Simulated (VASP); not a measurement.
# Ga2Cu (P4/mmm) in VASP: further runs, part 3 of 3

VASP 6.6.1. The steps go on from the part before.

## (7) Electric field gradients, PBEsol (zz strain of +2 %)

INCAR reads:

```
SYSTEM = Ga2Cu
  ALGO = Normal
  EDIFF = 1E-8
  ENCUT = 520
  GGA = PS
  ISIF = 2
  ISMEAR = -1
  LASPH = .True.
  LCHARG = .False.
  LEFG = .True.
  LREAL = .False.
  LWAVE = .False.
  NBANDS = 26
  NELM = 60
  PREC = Accurate
  SIGMA = 0.08
```

KPOINTS reads:

```
k-points
0
Gamma
  14 14 7
  0 0 0
```

POSCAR reads:

```
Ga2Cu
1.0
    2.8300000000      0.0000000000      0.0000000000
    0.0000000000      2.8300000000      0.0000000000
    0.0000000000      0.0000000000      5.9557800000
Ga Cu
2 1
Direct
    0.5000000000      0.5000000000      0.2950000000
    0.5000000000      0.5000000000      0.7050000000
    0.0000000000      0.0000000000      0.0000000000
```

Potentials or basis: VASP PAW PBE potentials, release 64 (Ga_d, Cu).

On the command line:

```bash
$ cat potpaw_PBE.64/Ga_d/POTCAR potpaw_PBE.64/Cu/POTCAR > POTCAR
$ mpirun -np 1 vasp_std > vasp.out
```

OUTCAR:

```text
SYSTEM = Ga2Cu
   EDIFF = 1E-8
   ENCUT = 520
   GGA = PS
   ISIF = 2
   ISMEAR = -1
   LASPH = .True.
   LREAL = .False.
   NELM = 60
   PREC = Accurate

 ion  position               nearest neighbor table
   1  0.500  0.500  0.295-   2 2.44   3 2.66   3 2.66   3 2.66   3 2.66
   2  0.500  0.500  0.705-   1 2.44   3 2.66   3 2.66   3 2.66   3 2.66
   3  0.000  0.000  0.000-   1 2.66   2 2.66   1 2.66   2 2.66   1 2.66   2 2.66   1 2.66   2 2.66

  LATTYP: Found a simple tetragonal cell.
 ALAT       =     2.8300000000
 C/A-ratio  =     2.1045159011

  Lattice vectors:

 A1 = (   2.8300000000,   0.0000000000,   0.0000000000)
 A2 = (   0.0000000000,   2.8300000000,   0.0000000000)
 A3 = (   0.0000000000,   0.0000000000,   5.9557800000)

Analysis of symmetry for initial positions (statically):
=====================================================================
 Subroutine PRICEL returns:
 Original cell was already a primitive cell.

[... 894 lines left out ...]

 POSITION                                       TOTAL-FORCE (eV/Angst)
 -----------------------------------------------------------------------------------
      1.41500      1.41500      1.75696        -0.000000      0.000000     -0.845203
      1.41500      1.41500      4.19882         0.000000      0.000000      0.845203
      0.00000      0.00000      0.00000         0.000000     -0.000000      0.000000
 -----------------------------------------------------------------------------------
    total drift:                                0.000000     -0.000000      0.000000

  FREE ENERGIE OF THE ION-ELECTRON SYSTEM (eV)
  ---------------------------------------------------
  free  energy   TOTEN  =       -11.2278638834 eV

  energy  without entropy=      -11.2092546495  energy(sigma->0) =      -11.21855927

 Electric field gradients (V/A^2)
---------------------------------------------------------------------
 ion       V_xx      V_yy      V_zz      V_xy      V_xz      V_yz
---------------------------------------------------------------------
   1      24.239    24.239   -48.477     0.000    -0.000     0.000
   2      24.239    24.239   -48.477    -0.000     0.000     0.000
   3      -2.446    -2.446     4.891    -0.000    -0.000     0.000
---------------------------------------------------------------------

 Electric field gradients after diagonalization (V/A^2)
 (convention: |V_zz| > |V_xx| > |V_yy|)
----------------------------------------------------------------------
 ion       V_xx      V_yy      V_zz     asymmetry (V_yy - V_xx)/ V_zz
----------------------------------------------------------------------
   1      24.239    24.239   -48.477       0.000
   2      24.239    24.239   -48.477       0.000
   3      -2.446    -2.446     4.891       0.000
----------------------------------------------------------------------

           NMR quadrupolar parameters

 Cq : quadrupolar parameter    Cq=e*Q*V_zz/h
 eta: asymmetry parameters     (V_yy - V_xx)/ V_zz
 Q  : nuclear electric quadrupole moment in mb (millibarn)
----------------------------------------------------------------------
 ion       Cq(MHz)       eta       Q (mb)
----------------------------------------------------------------------
   1      -0.117       0.000       1.000
   2      -0.117       0.000       1.000
   3       0.012       0.000       1.000
----------------------------------------------------------------------
```

OSZICAR:

```text
N       E                     dE             d eps       ncg     rms          rms(c)
DAV:   1     0.231883970660E+03    0.23188E+03   -0.17776E+04  8106   0.266E+03
DAV:   2     0.103657473782E+02   -0.22152E+03   -0.21379E+03  7626   0.442E+02
DAV:   3    -0.126435485968E+02   -0.23009E+02   -0.22658E+02  8622   0.134E+02
DAV:   4    -0.131120033165E+02   -0.46845E+00   -0.46700E+00  9190   0.208E+01
DAV:   5    -0.131249126506E+02   -0.12909E-01   -0.12906E-01  9748   0.356E+00    0.127E+01
DAV:   6    -0.150679414774E+02   -0.19430E+01   -0.37147E+01  9556   0.116E+02    0.112E+01
DAV:   7    -0.113798704079E+02    0.36881E+01   -0.95179E+00 10384   0.616E+01    0.275E+00
DAV:   8    -0.113155174003E+02    0.64353E-01   -0.22326E+00 10862   0.262E+01    0.252E+00
DAV:   9    -0.112266873788E+02    0.88830E-01   -0.48478E-01  9988   0.121E+01    0.160E-01
DAV:  10    -0.112279492072E+02   -0.12618E-02   -0.20709E-02 10118   0.161E+00    0.805E-02
DAV:  11    -0.112278611810E+02    0.88026E-04   -0.66913E-04 11322   0.388E-01    0.193E-02
DAV:  12    -0.112278638241E+02   -0.26430E-05   -0.37458E-05 10396   0.559E-02    0.438E-03
DAV:  13    -0.112278640283E+02   -0.20420E-06   -0.20889E-06  9412   0.160E-02    0.150E-03
DAV:  14    -0.112278639496E+02    0.78643E-07   -0.30872E-07 10898   0.745E-03    0.131E-03
DAV:  15    -0.112278639127E+02    0.36954E-07   -0.12191E-07  8342   0.664E-03    0.251E-04
DAV:  16    -0.112278638906E+02    0.22054E-07   -0.11125E-08  5292   0.820E-04    0.260E-04
DAV:  17    -0.112278638834E+02    0.72278E-08   -0.65072E-09  4290   0.167E-03
   1 F= -.11227864E+02 E0= -.11218559E+02  d E =-.186092E-01
```

Wall time 3.8 min (1 thread of Intel Xeon 8259CL, shared host); peak memory 0.29 GiB.

Results:

```
Free energy                             : -11.2279 eV
Pressure                                : -5.1 GPa
Largest force                           : 0.845 eV/Å
Band gap on the k mesh                  : zero (an odd number of electrons rules out a gap without spin polarisation)
Largest electric field gradient by atom : Ga -48.5; Cu +4.9 V/Å²
```

Forces in eV/Å, atoms in the order of the input:
```
Ga   0.000  0.000 -0.845
Ga   0.000  0.000  0.845
Cu   0.000  0.000  0.000
```

Electric field gradients, principal values (V/Å²):
```tsv
atom	least	middle	greatest (by size)
1 Ga	24.239	24.239	-48.477
2 Ga	24.239	24.239	-48.477
3 Cu	-2.446	-2.446	4.891
```

Caveat: the cell differs from its parent crystal (zz strain of +2 %); the cell stands under tension; without QUAD_EFG the Cq values of the log hold for a quadrupole moment of 1 mb, not for the nuclei; the PAW data sets were made with another functional, which shifts forces and pressure a little.

## (8) The runs side by side

| cell | gap on the mesh (eV) | pressure (GPa) | largest force (eV/Å) |
| --- | --- | --- | --- |
| a = 2.886, b = 2.886, c = 5.954 Å, 3 atoms | none | -7.3 | 0.97 |
| a = 2.830, b = 2.830, c = 5.839 Å, 3 atoms | none | -3.4 | 1.02 |
| a = 2.830, b = 2.830, c = 5.897 Å, 3 atoms | none | -4.3 | 0.93 |
| a = 2.830, b = 2.830, c = 5.956 Å, 3 atoms | none | -5.1 | 0.85 |

Alike in all rows: task electric field gradients; level PBEsol; potentials or basis VASP PAW PBE potentials, release 64 (Ga_d, Cu); no spin polarisation; k mesh 14 × 14 × 7; cutoff (eV) 520; smearing fermi-dirac 0.08 eV.

Caveats: the cell stands under tension; the PAW data sets were made with another functional, which shifts forces and pressure a little.

Total energies depend on the potentials used, so only differences within one code and one set of settings carry meaning.
